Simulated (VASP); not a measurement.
# P on the B site in a supercell of LaB6, part 4 of 4

Aim: the formation energy and local structure of P on the B site in LaB6. The start is a cell from a database of measured crystal structures.

VASP 6.6.1, plane waves and PAW; the level of theory is named at each step.

So far. Step 6 (Reference La): The run ended after 8 ionic steps, 0.013 eV below its first step, once forces and stress met EDIFFG = -0.02. Step 6 (Reference La): Energy at zero smearing: -59.40298 eV.

## (7) Relaxing the defect

This step: r2SCAN; plane waves and PAW (La, P, B) (VASP 6.6.1).

System of this step: La4B23P. The cell holds 28 atoms: 4 La, 1 P and 23 B. Its edges and angles: a = 7.193 Å, b = 7.193 Å, c = 7.193 Å, α = 109.5°, β = 109.5°, γ = 109.5°. It derives from LaB6. Nearest the centre at fractional (0.650, 0.650, 0.500): P5 at 0.00 Å, B10 at 1.66 Å, B21 at 1.76 Å, B13 at 1.76 Å, B17 at 1.76 Å, B25 at 1.76 Å, B9 at 2.49 Å, La4 at 3.05 Å.

The host is treated as a metal, since its gap is under 0.3 eV or closed. The run keeps 8 symmetry operations, which cuts the number of k-points but bars distortions that break them. The atoms relax at the host's fixed cell.

Contents of INCAR:

```
SYSTEM = La4B23P
PREC = Normal
ENCUT = 320
EDIFF = 1E-05
NELM = 120
ISMEAR = 1
SIGMA = 0.2
LREAL = Auto
ALGO = Normal
METAGGA = R2SCAN
LASPH = .TRUE.
NBANDS = 80
LORBIT = 11
LWAVE = .FALSE.
LCHARG = .TRUE.
KPAR = 4
IBRION = 2
NSW = 50
ISIF = 2
EDIFFG = -0.03
POTIM = 0.4
MAXMIX = 40
ISYM = 2
```

Contents of POSCAR:

```
La4B23P
1.0
   -4.1530631986      4.1530631986      4.1530631986
    4.1530631986     -4.1530631986      4.1530631986
    4.1530631986      4.1530631986     -4.1530631986
La P B
4 1 23
Direct
    0.0000000000      0.0000000000      0.0000000000
    0.5000000000      0.5000000000      0.0000000000
    0.5000000000      0.0000000000      0.5000000000
    0.0000000000      0.5000000000      0.5000000000
    0.6500047200      0.6500047200      0.5000000000
    0.1500047200      0.1500047200      0.5000000000
    0.1500047200      0.6500047200      0.0000000000
    0.6500047200      0.1500047200      0.0000000000
    0.3499952800      0.3499952800      0.5000000000
    0.8499952800      0.8499952800      0.5000000000
    0.8499952800      0.3499952800      0.0000000000
    0.3499952800      0.8499952800      0.0000000000
    0.6500047200      0.5000000000      0.6500047200
    0.1500047200      0.0000000000      0.6500047200
    0.1500047200      0.5000000000      0.1500047200
    0.6500047200      0.0000000000      0.1500047200
    0.5000000000      0.6500047200      0.6500047200
    0.0000000000      0.1500047200      0.6500047200
    0.0000000000      0.6500047200      0.1500047200
    0.5000000000      0.1500047200      0.1500047200
    0.3499952800      0.5000000000      0.3499952800
    0.8499952800      0.0000000000      0.3499952800
    0.8499952800      0.5000000000      0.8499952800
    0.3499952800      0.0000000000      0.8499952800
    0.5000000000      0.3499952800      0.3499952800
    0.0000000000      0.8499952800      0.3499952800
    0.0000000000      0.3499952800      0.8499952800
    0.5000000000      0.8499952800      0.8499952800
```

Contents of KPOINTS:

```
Automatic mesh
0
Gamma
4 4 4
0 0 0
```

The projector-augmented-wave data sets are La, P and B (PBE family, release 64).

Run with:

```sh
$ mpirun -np 4 vasp_std
```

Log:

```text
[banner, memory and clock lines left out]
running    4 mpi-ranks, on    1 nodes
 distrk:  each k-point on    1 cores,    4 groups
 distr:  one band on    1 cores,    1 groups

 POSCAR found type information on POSCAR LaP B
 POSCAR found :  3 types and      28 ions
 [... a notice as in an earlier step ...]

 LDA part: xc-table for (None), standard interpolation
 POSCAR, INCAR and KPOINTS ok, starting setup
 FFT: planning ... GRIDC
 FFT: planning ... GRID_SOFT
 FFT: planning ... GRID
 WAVECAR not read
 entering main loop
       N       E                     dE             d eps       ncg     rms          rms(c)
DAV:   1     0.996503703216E+03    0.99650E+03   -0.31014E+04  2088   0.132E+03
DAV:   2    -0.869976323125E+01   -0.10052E+04   -0.91592E+03  2504   0.350E+02
DAV:   3    -0.313543652215E+03   -0.30484E+03   -0.29487E+03  3120   0.179E+02
DAV:   4    -0.345367858884E+03   -0.31824E+02   -0.31154E+02  3592   0.844E+01
DAV:   5    -0.347751696023E+03   -0.23838E+01   -0.23545E+01  3936   0.237E+01    0.236E+01
DAV:   6    -0.310450254524E+03    0.37301E+02   -0.31866E+01  3336   0.231E+01    0.141E+01
DAV:   7    -0.309884702402E+03    0.56555E+00   -0.24250E+01  3432   0.169E+01    0.450E+00
DAV:   8    -0.310144961145E+03   -0.26026E+00   -0.11168E+01  3640   0.187E+01    0.356E+00
DAV:   9    -0.309809072836E+03    0.33589E+00   -0.11035E+00  3728   0.575E+00    0.159E+00
DAV:  10    -0.309774793864E+03    0.34279E-01   -0.44287E-01  3696   0.298E+00    0.108E+00
DAV:  11    -0.309780392082E+03   -0.55982E-02   -0.60345E-02  3680   0.127E+00    0.341E-01
DAV:  12    -0.309783491657E+03   -0.30996E-02   -0.40585E-02  3592   0.697E-01    0.206E-01
DAV:  13    -0.309781137873E+03    0.23538E-02   -0.12767E-02  3944   0.625E-01    0.960E-02
DAV:  14    -0.309781015966E+03    0.12191E-03   -0.26294E-03  3960   0.249E-01    0.211E-02
DAV:  15    -0.309781023403E+03   -0.74366E-05   -0.28442E-04  3808   0.975E-02    0.140E-02
DAV:  16    -0.309781025792E+03   -0.23891E-05   -0.34426E-05  2456   0.351E-02
   1 F= -.30978103E+03 E0= -.30978020E+03  d E =-.309781E+03
 curvature:   0.00 expect dE= 0.000E+00 dE for cont linesearch  0.000E+00
 trial: gam= 0.00000 g(F)=  0.432E+01 g(S)=  0.000E+00 ort = 0.000E+00 (trialstep = 0.100E+01)
 search vector abs. value=  0.432E+01
 bond charge predicted
       N       E                     dE             d eps       ncg     rms          rms(c)
DAV:   1    -0.309033692673E+03    0.74733E+00   -0.17324E+02  2112   0.398E+01    0.520E+00
DAV:   2    -0.310407606974E+03   -0.13739E+01   -0.14678E+01  3576   0.208E+01    0.416E+00
DAV:   3    -0.310147797978E+03    0.25981E+00   -0.15453E+00  3624   0.585E+00    0.284E+00
DAV:   4    -0.310118301109E+03    0.29497E-01   -0.31316E-01  3584   0.226E+00    0.128E+00
DAV:   5    -0.310122450689E+03   -0.41496E-02   -0.75161E-02  3488   0.124E+00    0.487E-01
DAV:   6    -0.310116310714E+03    0.61400E-02   -0.32552E-02  3760   0.780E-01    0.250E-01
DAV:   7    -0.310116575750E+03   -0.26504E-03   -0.71415E-03  3864   0.424E-01    0.137E-01
DAV:   8    -0.310116750173E+03   -0.17442E-03   -0.28743E-03  3640   0.207E-01    0.506E-02
DAV:   9    -0.310116641304E+03    0.10887E-03   -0.77923E-04  3712   0.145E-01    0.425E-02
DAV:  10    -0.310116647381E+03   -0.60763E-05   -0.19028E-04  3768   0.674E-02    0.132E-02
DAV:  11    -0.310116651585E+03   -0.42040E-05   -0.13810E-05  2080   0.261E-02
   2 F= -.31011665E+03 E0= -.31011412E+03  d E =-.335626E+00
[... from here on, the cycles between the ionic steps are left out ...]
   3 F= -.31081776E+03 E0= -.31081623E+03  d E =-.103673E+01
   4 F= -.31088009E+03 E0= -.31087887E+03  d E =-.623350E-01
   5 F= -.31102794E+03 E0= -.31102653E+03  d E =-.210179E+00
   6 F= -.31113516E+03 E0= -.31113360E+03  d E =-.107221E+00
   7 F= -.31113518E+03 E0= -.31113363E+03  d E =-.107246E+00
   8 F= -.31117820E+03 E0= -.31117680E+03  d E =-.430182E-01
   9 F= -.31117822E+03 E0= -.31117682E+03  d E =-.430354E-01
  10 F= -.31118086E+03 E0= -.31117959E+03  d E =-.263585E-02
  11 F= -.31118258E+03 E0= -.31118126E+03  d E =-.435824E-02
  12 F= -.31118419E+03 E0= -.31118293E+03  d E =-.161180E-02
  13 F= -.31118419E+03 E0= -.31118294E+03  d E =-.161194E-02
  14 F= -.31118506E+03 E0= -.31118382E+03  d E =-.875444E-03
  15 F= -.31118509E+03 E0= -.31118384E+03  d E =-.896942E-03
  16 F= -.31118511E+03 E0= -.31118387E+03  d E =-.922639E-03
  17 F= -.31118531E+03 E0= -.31118409E+03  d E =-.196541E-03
  18 F= -.31118531E+03 E0= -.31118408E+03  d E =-.197399E-03
 curvature:  -0.52 expect dE=-0.113E-03 dE for cont linesearch -0.573E-07
 trial: gam= 0.51549 g(F)=  0.218E-03 g(S)=  0.000E+00 ort = 0.939E-05 (trialstep = 0.782E+00)
 search vector abs. value=  0.439E-03
 bond charge predicted
       N       E                     dE             d eps       ncg     rms          rms(c)
DAV:   1    -0.311185351983E+03   -0.39744E-04   -0.88611E-03  2256   0.319E-01    0.318E-02
DAV:   2    -0.311185400940E+03   -0.48957E-04   -0.51429E-04  3536   0.137E-01    0.243E-02
DAV:   3    -0.311185388597E+03    0.12344E-04   -0.38557E-05  2568   0.375E-02    0.198E-02
DAV:   4    -0.311185383532E+03    0.50642E-05   -0.81773E-06  1560   0.258E-02
  19 F= -.31118538E+03 E0= -.31118416E+03  d E =-.739767E-04
 trial-energy change:   -0.000074  1 .order   -0.000087   -0.000175    0.000000
 step:   0.7807(harm=  0.7807)  dis= 0.00071  next Energy=  -311.185397 (dE=-0.871E-04)
 reached required accuracy - stopping structural energy minimisation
```

It took 7.3 min on 4 MPI ranks of Intel Xeon 6975P-C (Granite Rapids), shared host; peak memory 1.1 GiB.

OUTCAR, selected parts (step 7):

```text
   k-points           NKPTS =     13   k-points in BZ     NKDIM =     13   number of bands    NBANDS=     80

   NELECT =     118.0000    total number of electrons

 E-fermi :   9.4145

 k-point     1 :       0.0000    0.0000    0.0000
  band No.  band energies     occupation
    ...
     55       6.8972      2.00000
     56       7.0453      2.00000
     57       8.9960      2.01172
     58       8.9960      2.01173
     59       9.0825      2.04065
     60      10.0420     -0.00008
     61      10.1477     -0.00000
     62      10.1477     -0.00000
     63      10.3147     -0.00000
     64      10.3147     -0.00000
    ...

  Total        5.4896449      5.4896449     13.2249682      0.0000000      0.0000000      0.0000000
  in kB       30.6965257     30.6965257     73.9502434      0.0000000      0.0000000      0.0000000
  external PRESSURE =      45.1144316 kB  Pullay stress =       0.0000000 kB

 POSITION                                       TOTAL-FORCE (eV/Angst)
 -----------------------------------------------------------------------------------
      0.02564      0.02564      0.00718        -0.002199     -0.002199     -0.003738
      4.12743      4.12743      0.00718         0.002199      0.002199     -0.003738
      0.02564      4.12743      0.00718        -0.002199      0.002199     -0.003738
      4.12743      0.02564      0.00718         0.002199     -0.002199     -0.003738
      2.07653      2.07653      3.39316         0.000000      0.000000      0.009436
      2.07653      2.07653     -0.79796        -0.000000      0.000000      0.012998
      6.22959      2.07653     -0.83536        -0.000000      0.000000     -0.004268
      2.07653      6.22959     -0.83536         0.000000      0.000000     -0.004268
      2.07653      2.07653      0.81269         0.000000      0.000000      0.005159
      2.07653      2.07653      5.14829        -0.000000      0.000000      0.024388
      2.07653      6.22959      0.82051         0.000000      0.000000     -0.019093
      2.07653     -2.07653      4.97358        -0.000000      0.000000     -0.019093
      2.07653      3.37496      1.96126         0.000000     -0.001040      0.003777
      2.07653      3.33792     -2.00609        -0.000000     -0.013346      0.001732
      2.07653     -0.84643      2.05260         0.000000      0.008303      0.005099
     -2.07653      3.32098      2.08302         0.000000      0.005029     -0.008185
      3.37496      2.07653      1.96126        -0.001040      0.000000      0.003777
      3.33792      2.07653     -2.00609        -0.013346      0.000000      0.001732
      3.32098     -2.07653      2.08302         0.005029      0.000000     -0.008185
     -0.84643      2.07653      2.05260         0.008303      0.000000      0.005099
      2.07653      0.77811      1.96126         0.000000      0.001040      0.003777
     -2.07653      4.96821      2.14698        -0.000000      0.013346      0.001732
      2.07653      4.99949      2.05260        -0.000000     -0.008303      0.005099
      2.07653      4.98515     -2.07005         0.000000     -0.005029     -0.008185
[...]
-----------------------------------------------------------------------------------
    total drift:                               -0.000025     -0.000025     -0.038113

  FREE ENERGIE OF THE ION-ELECTRON SYSTEM (eV)
  ---------------------------------------------------
  free  energy   TOTEN  =      -311.1853835325 eV

  energy  without entropy=     -311.1817052688  energy(sigma->0) =     -311.18415744

[... 5 parts as in an earlier step ...]

[... 12 further parts left out ...]
```

The steps of the relaxation:

| step | energy less that of the first step (eV) | largest force (eV/Å) |
| --- | --- | --- |
| 1 | 0.0000 | 4.7554 |
| 2 | -0.3356 | 6.1268 |
| 3 | -1.0367 | 2.7834 |
| 4 | -1.0991 | 4.1033 |
| 5 | -1.2469 | 1.2915 |
| 6 | -1.3541 | 0.5625 |
| 7 | -1.3542 | 0.5738 |
| 8 | -1.3972 | 0.2790 |
| 9 | -1.3972 | 0.2836 |
| 10 | -1.3998 | 0.4555 |
| 11 | -1.4016 | 0.1896 |
| 12 | -1.4032 | 0.0533 |
| 13 | -1.4032 | 0.0535 |
| 14 | -1.4040 | 0.0331 |
| 15 | -1.4041 | 0.0355 |
| 16 | -1.4041 | 0.0414 |
| 17 | -1.4043 | 0.0536 |
| 18 | -1.4043 | 0.0386 |
| 19 | -1.4044 | 0.0244 |

The atoms that moved most (Å):

| atom | dx | dy | dz | length |
| --- | --- | --- | --- | --- |
| B10 | 0.000 | 0.000 | 0.165 | 0.165 |
| B13 | 0.000 | 0.052 | -0.115 | 0.127 |
| B17 | 0.052 | 0.000 | -0.115 | 0.127 |
| B21 | 0.000 | -0.052 | -0.115 | 0.127 |
| B25 | -0.052 | 0.000 | -0.115 | 0.127 |
| B22 | 0.000 | -0.015 | 0.070 | 0.072 |
| B26 | -0.015 | 0.000 | 0.070 | 0.072 |
| B18 | 0.015 | 0.000 | 0.070 | 0.072 |

The relaxed structure:

```cif
data_structure
_symmetry_space_group_name_H-M 'P 1'
_symmetry_Int_Tables_number 1
_cell_length_a 7.1933
_cell_length_b 7.1933
_cell_length_c 7.1933
_cell_angle_alpha 109.471
_cell_angle_beta 109.471
_cell_angle_gamma 109.471
_cell_volume 286.53
loop_
_atom_site_label
_atom_site_type_symbol
_atom_site_fract_x
_atom_site_fract_y
_atom_site_fract_z
_atom_site_occupancy
La1 La 0.00395 0.00395 0.00617 1
La2 La 0.49778 0.49778 0.99383 1
La3 La 0.49778 0.00395 0.50000 1
La4 La 0.00395 0.49778 0.50000 1
P5 P 0.65851 0.65851 0.50000 1
B6 B 0.15393 0.15393 0.50000 1
B7 B 0.14943 0.64943 0.00000 1
B8 B 0.64943 0.14943 0.00000 1
B9 B 0.34784 0.34784 0.50000 1
B10 B 0.86982 0.86982 0.50000 1
B11 B 0.84878 0.34878 0.00000 1
B12 B 0.34878 0.84878 0.00000 1
B13 B 0.64244 0.48612 0.65632 1
B14 B 0.16034 0.00848 0.65186 1
B15 B 0.14521 0.49712 0.14810 1
B16 B 0.65060 0.00078 0.14982 1
B17 B 0.48612 0.64244 0.65632 1
B18 B 0.00848 0.16034 0.65186 1
B19 B 0.00078 0.65060 0.14982 1
B20 B 0.49712 0.14521 0.14810 1
B21 B 0.32980 0.48612 0.34368 1
B22 B 0.85662 0.00848 0.34814 1
B23 B 0.84902 0.49712 0.85190 1
B24 B 0.35096 0.00078 0.85018 1
B25 B 0.48612 0.32980 0.34368 1
B26 B 0.00848 0.85662 0.34814 1
B27 B 0.00078 0.35096 0.85018 1
B28 B 0.49712 0.84902 0.85190 1
```

Numbers from this step:

* electronic cycles: 116
* electrons: 118
* free energy (TOTEN): -311.1854 eV
* energy at zero smearing: -311.1842 eV
* Fermi energy: 9.415 eV

Valence density in the ab plane at fractional z = 0.500, through the centre, with atoms of La and P and B within 0.45 Å of it. It is the smooth field of the valence electrons, not physical close to the nuclei.

Ten even steps from '0' (-0.2 e/Å³) to '9' (1.6 e/Å³), each cell a mean:
```
45542226966962124554
55432125999632234455
44321123564322344345
32211112222223466444
22111111112234676432
22211111223442464321
34321122334520243222
88632123445532432236
89942234544455422369
07942234443454322496
59732245544443212696
97422345554543212599
53222443554432112356
22224654443322111222
22345764322211111112
33456542222221111122
45435422234432111234
55544322479963212345
44553223797984222455
34543225950883223454
```
Columns run along a (7.2 Å), rows up along b (7.2 Å). Atoms in or near the plane, at fractional coordinates: La at (0.50, 0.00), La at (0.00, 0.50), P at (0.66, 0.66), B at (0.15, 0.15), B at (0.35, 0.35), B at (0.87, 0.87).

The run ended after 19 ionic steps, 1.404 eV below its first step, once the forces on the free atoms met EDIFFG = -0.03.

The 5 first neighbours (B) lie 1.74 Å from the site on average (1.66 to 1.76) in the perfect crystal and 1.90 Å on average after the relaxation (+8.9 %, spread from 1.76 to 1.93 Å).

## (8) Putting the energies together

This step: point defect, r2SCAN; plane waves and PAW (VASP 6.6.1).

No new run; the numbers come from the runs before.

Numbers from this step:

- formation energy of the neutral defect: 2.993 eV
- host formation enthalpy: -0.6288 eV/atom

Formation energy:

| formation energy (eV) | largest move (Å) |
| --- | --- |
| 2.993 | 0.1647 |

E_f is E(defect cell) less E(perfect cell), corrected for the atoms exchanged with their references.

References, in eV an atom: P -8.979 (crystal Cmce), B -7.339 (crystal R-3m) and La -29.701 (crystal P6_3/mmc). They were run at the supercell's cutoff and functional, without U, and count both elements from their own phases.

## (9) Summary of results

* formation energy at charge 0: 2.993 eV
* host formation enthalpy: -0.629 eV/atom

In words: P on the B site costs 2.99 eV, with every exchanged atom at the energy of its element. The 5 first neighbours (B) lie 1.74 Å from the site on average (1.66 to 1.76) in the perfect crystal and 1.90 Å on average after the relaxation (+8.9 %, spread from 1.76 to 1.93 Å). With metallic smearing the value can move by tenths of an eV with the k mesh. The supercell of 28 atoms is small, so interactions between images remain.

[Lines on the potential files, build, host, timing and source positions are cut from VASP's logs without a mark.]

[Logs are printed without paths, hosts, clocks, repeated set-up lines and the standing remarks that a program may print on its own settings, such as how far it seeks lower states.]

[Hosts, paths, dates, database ids (printed as entryN), source tags and the programs' standing remarks are cut or masked in the printed files.]

[Runs that stopped without an error message from VASP are left out.]

[In band tables of VASP the shares of atoms and orbitals are scaled to a sum of 1 inside the atoms' spheres.]
